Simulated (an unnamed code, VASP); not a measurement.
# Ta2O5 in two plane-wave programs, part 2 of 2

Wanted: the spread between two codes on one cell, functional and k mesh. The cell is taken from a series of runs on this material, whose earlier steps may have relaxed, scaled, displaced or heated it; both programs get it as it stands.

VASP 6.6.1 and the unnamed code.

So far. Step 2 (VASP: single point, PBE): The run ends at a pressure of 9.13 GPa, with forces up to 0.032 eV/Å.

### Step 5. VASP: single point, PBE, spin-orbit coupling

Level of this step: PBE, spin-orbit coupling; plane waves and PAW (Ta_pv, O) (VASP).

With cell and atoms fixed, the geometry can't cause a difference; cores, projectors, grids and the points listed under the comparison can.

The input, INCAR:

```
SYSTEM = Ta2O5
PREC = Accurate
ENCUT = 520
EDIFF = 1E-06
NELM = 200
ISMEAR = -1
SIGMA = 0.02
LREAL = .FALSE.
ALGO = Normal
GGA = PE
LNONCOLLINEAR = .TRUE.
MAGMOM = 0 0 0 0 0 0 0 0 0 0 0 0 0 0 0 0 0 0 0 0 0
NBANDS = 66
GGA_COMPAT = .FALSE.
LASPH = .TRUE.
LSORBIT = .TRUE.
LMAXMIX = 4
LORBIT = 11
LWAVE = .FALSE.
LCHARG = .FALSE.
ISIF = 2
EFERMI = MIDGAP
KPAR = 2
```

The input, POSCAR:

```
Ta2O5
1.0
    3.6770000000      0.0000000000      0.0000000000
    0.0000000000      3.8970000000      0.0000000000
    0.0000000000      0.0000000000      6.2170000000
Ta O
2 5
Direct
    0.5000000000      0.0000000000      0.5000000000
    0.0000000000      0.0000000000      0.0000000000
    0.0000000000      0.0000000000      0.3220028454
    0.0000000000      0.0000000000      0.6779971546
    0.5000000000      0.5000000000      0.5000000000
    0.5000000000      0.0000000000      0.0000000000
    0.0000000000      0.5000000000      0.0000000000
```

The input, KPOINTS:

```
Automatic mesh
0
Gamma
6 6 4
0 0 0
```

Potentials, in the order of the species: Ta_pv and O (PBE family, release 64).

Run with:

```console
$ mpirun -np 2 vasp_ncl
```

Numbers of over 12 decimals in the logs are rounded to 6 here.

Output:

```text
[... set-up lines as in an earlier step ...]
 entering main loop
       N       E                     dE             d eps       ncg     rms          rms(c)
DAV:   1     0.494454074718E+03    0.49445E+03   -0.29263E+04  6352   0.159E+03
DAV:   2    -0.413196410588E+02   -0.53577E+03   -0.51856E+03  7636   0.452E+02
DAV:   3    -0.825967801869E+02   -0.41277E+02   -0.40962E+02  7270   0.129E+02
DAV:   4    -0.833709101586E+02   -0.77413E+00   -0.77185E+00  7776   0.187E+01
[...]
DAV:  14    -0.670706504584E+02   -0.70826E-05   -0.14907E-05  7570   0.251E-02    0.792E-03
DAV:  15    -0.670706515522E+02   -0.10938E-05   -0.20020E-06  5998   0.876E-03    0.234E-03
DAV:  16    -0.670706516836E+02   -0.13135E-06   -0.25620E-07  3568   0.358E-03
   1 F= -.67070652E+02 E0= -.67070549E+02  d E =-.206329E-03  mag=     0.0000     0.0000    -0.0000
```

Parts of OUTCAR (step 5):

```text
  Total        6.0899690      0.2697466      9.3719848      0.0000000      0.0000000      0.0000000
  in kB      109.5268906      4.8513393    168.5532978      0.0000000      0.0000000      0.0000000
  external PRESSURE =      94.3105092 kB  Pullay stress =       0.0000000 kB

 POSITION                                       TOTAL-FORCE (eV/Angst)
 -----------------------------------------------------------------------------------
      1.83850      0.00000      3.10850         0.000000      0.000000     -0.000000
      0.00000      0.00000      0.00000         0.000000      0.000000     -0.000000
      0.00000      0.00000      2.00189        -0.000000      0.000000      0.040669
      0.00000      0.00000      4.21511         0.000000      0.000000     -0.040669
      1.83850      1.94850      3.10850         0.000000      0.000000     -0.000000
      1.83850      0.00000      0.00000         0.000000      0.000000     -0.000000
      0.00000      1.94850      0.00000         0.000000      0.000000     -0.000000
 -----------------------------------------------------------------------------------
    total drift:                                0.000000     -0.000000      0.000000

  FREE ENERGIE OF THE ION-ELECTRON SYSTEM (eV)
  ---------------------------------------------------
  free  energy   TOTEN  =       -67.0706516836 eV

  energy  without entropy=      -67.0704453545  energy(sigma->0) =      -67.07054852

 magnetization (x)
# of ion       s       p       d       tot
------------------------------------------
    1        0.000   0.000   0.000   0.000
    2        0.000   0.000   0.000   0.000
    3        0.000   0.000   0.000   0.000
    4        0.000   0.000   0.000   0.000
    5        0.000   0.000   0.000   0.000
    6        0.000   0.000   0.000   0.000
    7        0.000   0.000   0.000   0.000
--------------------------------------------------
tot          0.000   0.000   0.000   0.000

 magnetization (y)
# of ion       s       p       d       tot
------------------------------------------
    1        0.000   0.000   0.000   0.000
    2        0.000   0.000   0.000   0.000
    3        0.000   0.000   0.000   0.000
    4        0.000   0.000   0.000   0.000
    5        0.000   0.000   0.000   0.000
    6        0.000   0.000   0.000   0.000
    7        0.000   0.000   0.000   0.000
--------------------------------------------------
tot          0.000   0.000   0.000   0.000

 magnetization (z)
# of ion       s       p       d       tot
------------------------------------------
    1        0.000   0.000   0.000   0.000
    2       -0.000   0.000   0.000  -0.000
    3        0.000   0.000   0.000   0.000
    4        0.000   0.000   0.000   0.000
    5        0.000  -0.000   0.000  -0.000
    6        0.000   0.000   0.000   0.000
    7       -0.000   0.000   0.000  -0.000
--------------------------------------------------
tot         -0.000  -0.000   0.000  -0.000

[... 1 part as in an earlier step ...]

[... 2 further parts left out ...]
[key lines of the parts left out:]
E-fermi :   2.6721
```

The run ends at a pressure of 9.43 GPa, with forces up to 0.041 eV/Å.

### Step 6. The unnamed code: single point, PBE, spin-orbit coupling

The same cell, functional, mesh and smearing now go to the unnamed code, which takes its cutoff from its data sets.

The cell is taken from a series of runs on this material, whose earlier steps may have relaxed, scaled, displaced or heated it; both programs get it as it stands.

The input, input.yaml:

```yaml
crystal:
  lattice:
    - [3.677, 0.0, 0.0]
    - [0.0, 3.897, 0.0]
    - [0.0, 0.0, 6.217]
  atoms:
    - { symbol: Ta, position: [0.5, 0.0, 0.5] }
    - { symbol: Ta, position: [0.0, 0.0, 0.0] }
    - { symbol: O, position: [0.0, 0.0, 0.3220028454] }
    - { symbol: O, position: [0.0, 0.0, 0.6779971546] }
    - { symbol: O, position: [0.5, 0.5, 0.5] }
    - { symbol: O, position: [0.5, 0.0, 0.0] }
    - { symbol: O, position: [0.0, 0.5, 0.0] }
kpoints:
  mp_grid: { grid: [6, 6, 4] }
  band_path:
    path:
      - [0.0, 0.0, 0.0]
      - [0.5, 0.0, 0.0]
      - [0.5, 0.5, 0.0]
      - [0.0, 0.5, 0.0]
      - [0.0, 0.0, 0.5]
      - [0.5, 0.0, 0.5]
      - [0.5, 0.5, 0.5]
      - [0.0, 0.5, 0.5]
    npoints: 1
hamiltonian:
  xc: pbe
  pseudopotentials: { kind: paw_fr, paw: { folder: soft_1 } }
scf:
  occupations: { method: fermi_dirac, width: 0.02 }
  n_extra_bands: 12
magnetization:
  noncollinear: true
  spin_orbit: true
output:
  eigenvalues: true
```

Run with:

```console
$ dft run input.yaml --threads 4 --pin off --max-ram 138240MiB --backend cuda --events-out ev --progress --plain --runs-dir out --devices 1 --max-vram 26GiB
```

Output:

```text
[...]
GPUs: using 1 of 1 available (devices: 1).
[...]
non-collinear run that drives no moment, with spin-orbit: no starting moment large enough to seed its density (crystal.atoms[].spin), no starting occupations that ask for one, no magnetisation constraint and no magnetic field, so the semilocal B_xc is pinned to zero
[...]
GPU FFT provider: cuFFT
[...]
k-point 0: bands = [... 52 lower, 8.3450, 8.3450, 8.4988, 8.4988, 9.5677, 9.5677, 9.9678, 9.9678, ... 8 higher]
  k-point 1: bands = [... 52 lower, 8.2871, 8.2871, 8.4959, 8.4959, 9.9427, 9.9427, 10.0284, 10.0284, ... 8 higher]
  k-point 2: bands = [... 52 lower, 8.2744, 8.2744, 8.4933, 8.4933, 9.9970, 9.9970, 10.3750, 10.3750, ... 8 higher]
  k-point 47: bands = [... 52 lower, 8.2227, 8.2227, 9.1229, 9.1229, 10.0913, 10.0913, 12.3929, 12.3929, ... 8 higher]
[key lines of the parts left out:]
SCF converged after 12 iterations
Magnetization: |M| = 0.0000 μB,  M = (+0.0000, +0.0000, +0.0000) μB
Free energy (F): -22753.931850 eV
Fermi energy:    9.232490 eV
```

Wall time 12 s (1 × NVIDIA H100 80GB HBM3 (shared by up to 3 runs) with 4 threads of AMD EPYC 7R13 (Zen 3), shared host); peak memory 0.95 GiB.

### Step 7. Differences

What differs besides the data sets and the points named for the pairs above, as far as they apply: spin-orbit coupling enters by fully relativistic files in the unnamed code and inside the spheres in VASP; the data sets hold 56 valence electrons in the unnamed code (on its PAW fully relativistic soft_1 files) and 52 in VASP. Total energies have different zeros and are not compared.

Both answers:

```tsv
quantity	unnamed code	VASP	difference
gap on the k mesh (eV)	0.192	0.123	+0.069
```

A gap on the mesh is an upper bound, since the band edges may lie between its points.

### Step 8. Outcome

```
difference in gap on the k mesh (single point, PBE)                      : 0.051 eV
difference in gap on the k mesh (single point, PBE, spin-orbit coupling) : 0.069 eV
```

What this shows: The difference in gap on the k mesh is 0.069 eV (single point, PBE, spin-orbit coupling), within the 0.08 eV picked in this series as the mark of a large difference. The data sets hold unlike numbers of valence electrons (56 in the unnamed code and 52 in VASP), so part of the differences may come from the potentials. How closely two codes agree says nothing of how well the functional describes the real material.

[Lines on the potential files, build, host, timing and source positions are cut from VASP's logs without a mark.]

[Logs are printed without paths, hosts, clocks, repeated set-up lines and the standing remarks that a program may print on its own settings, such as how far it seeks lower states.]

[Hosts, paths, dates, database ids (printed as entryN), source tags and the programs' standing remarks are cut or masked in the printed files.]

[VASP runs that did not converge can be left out without a line of their own.]
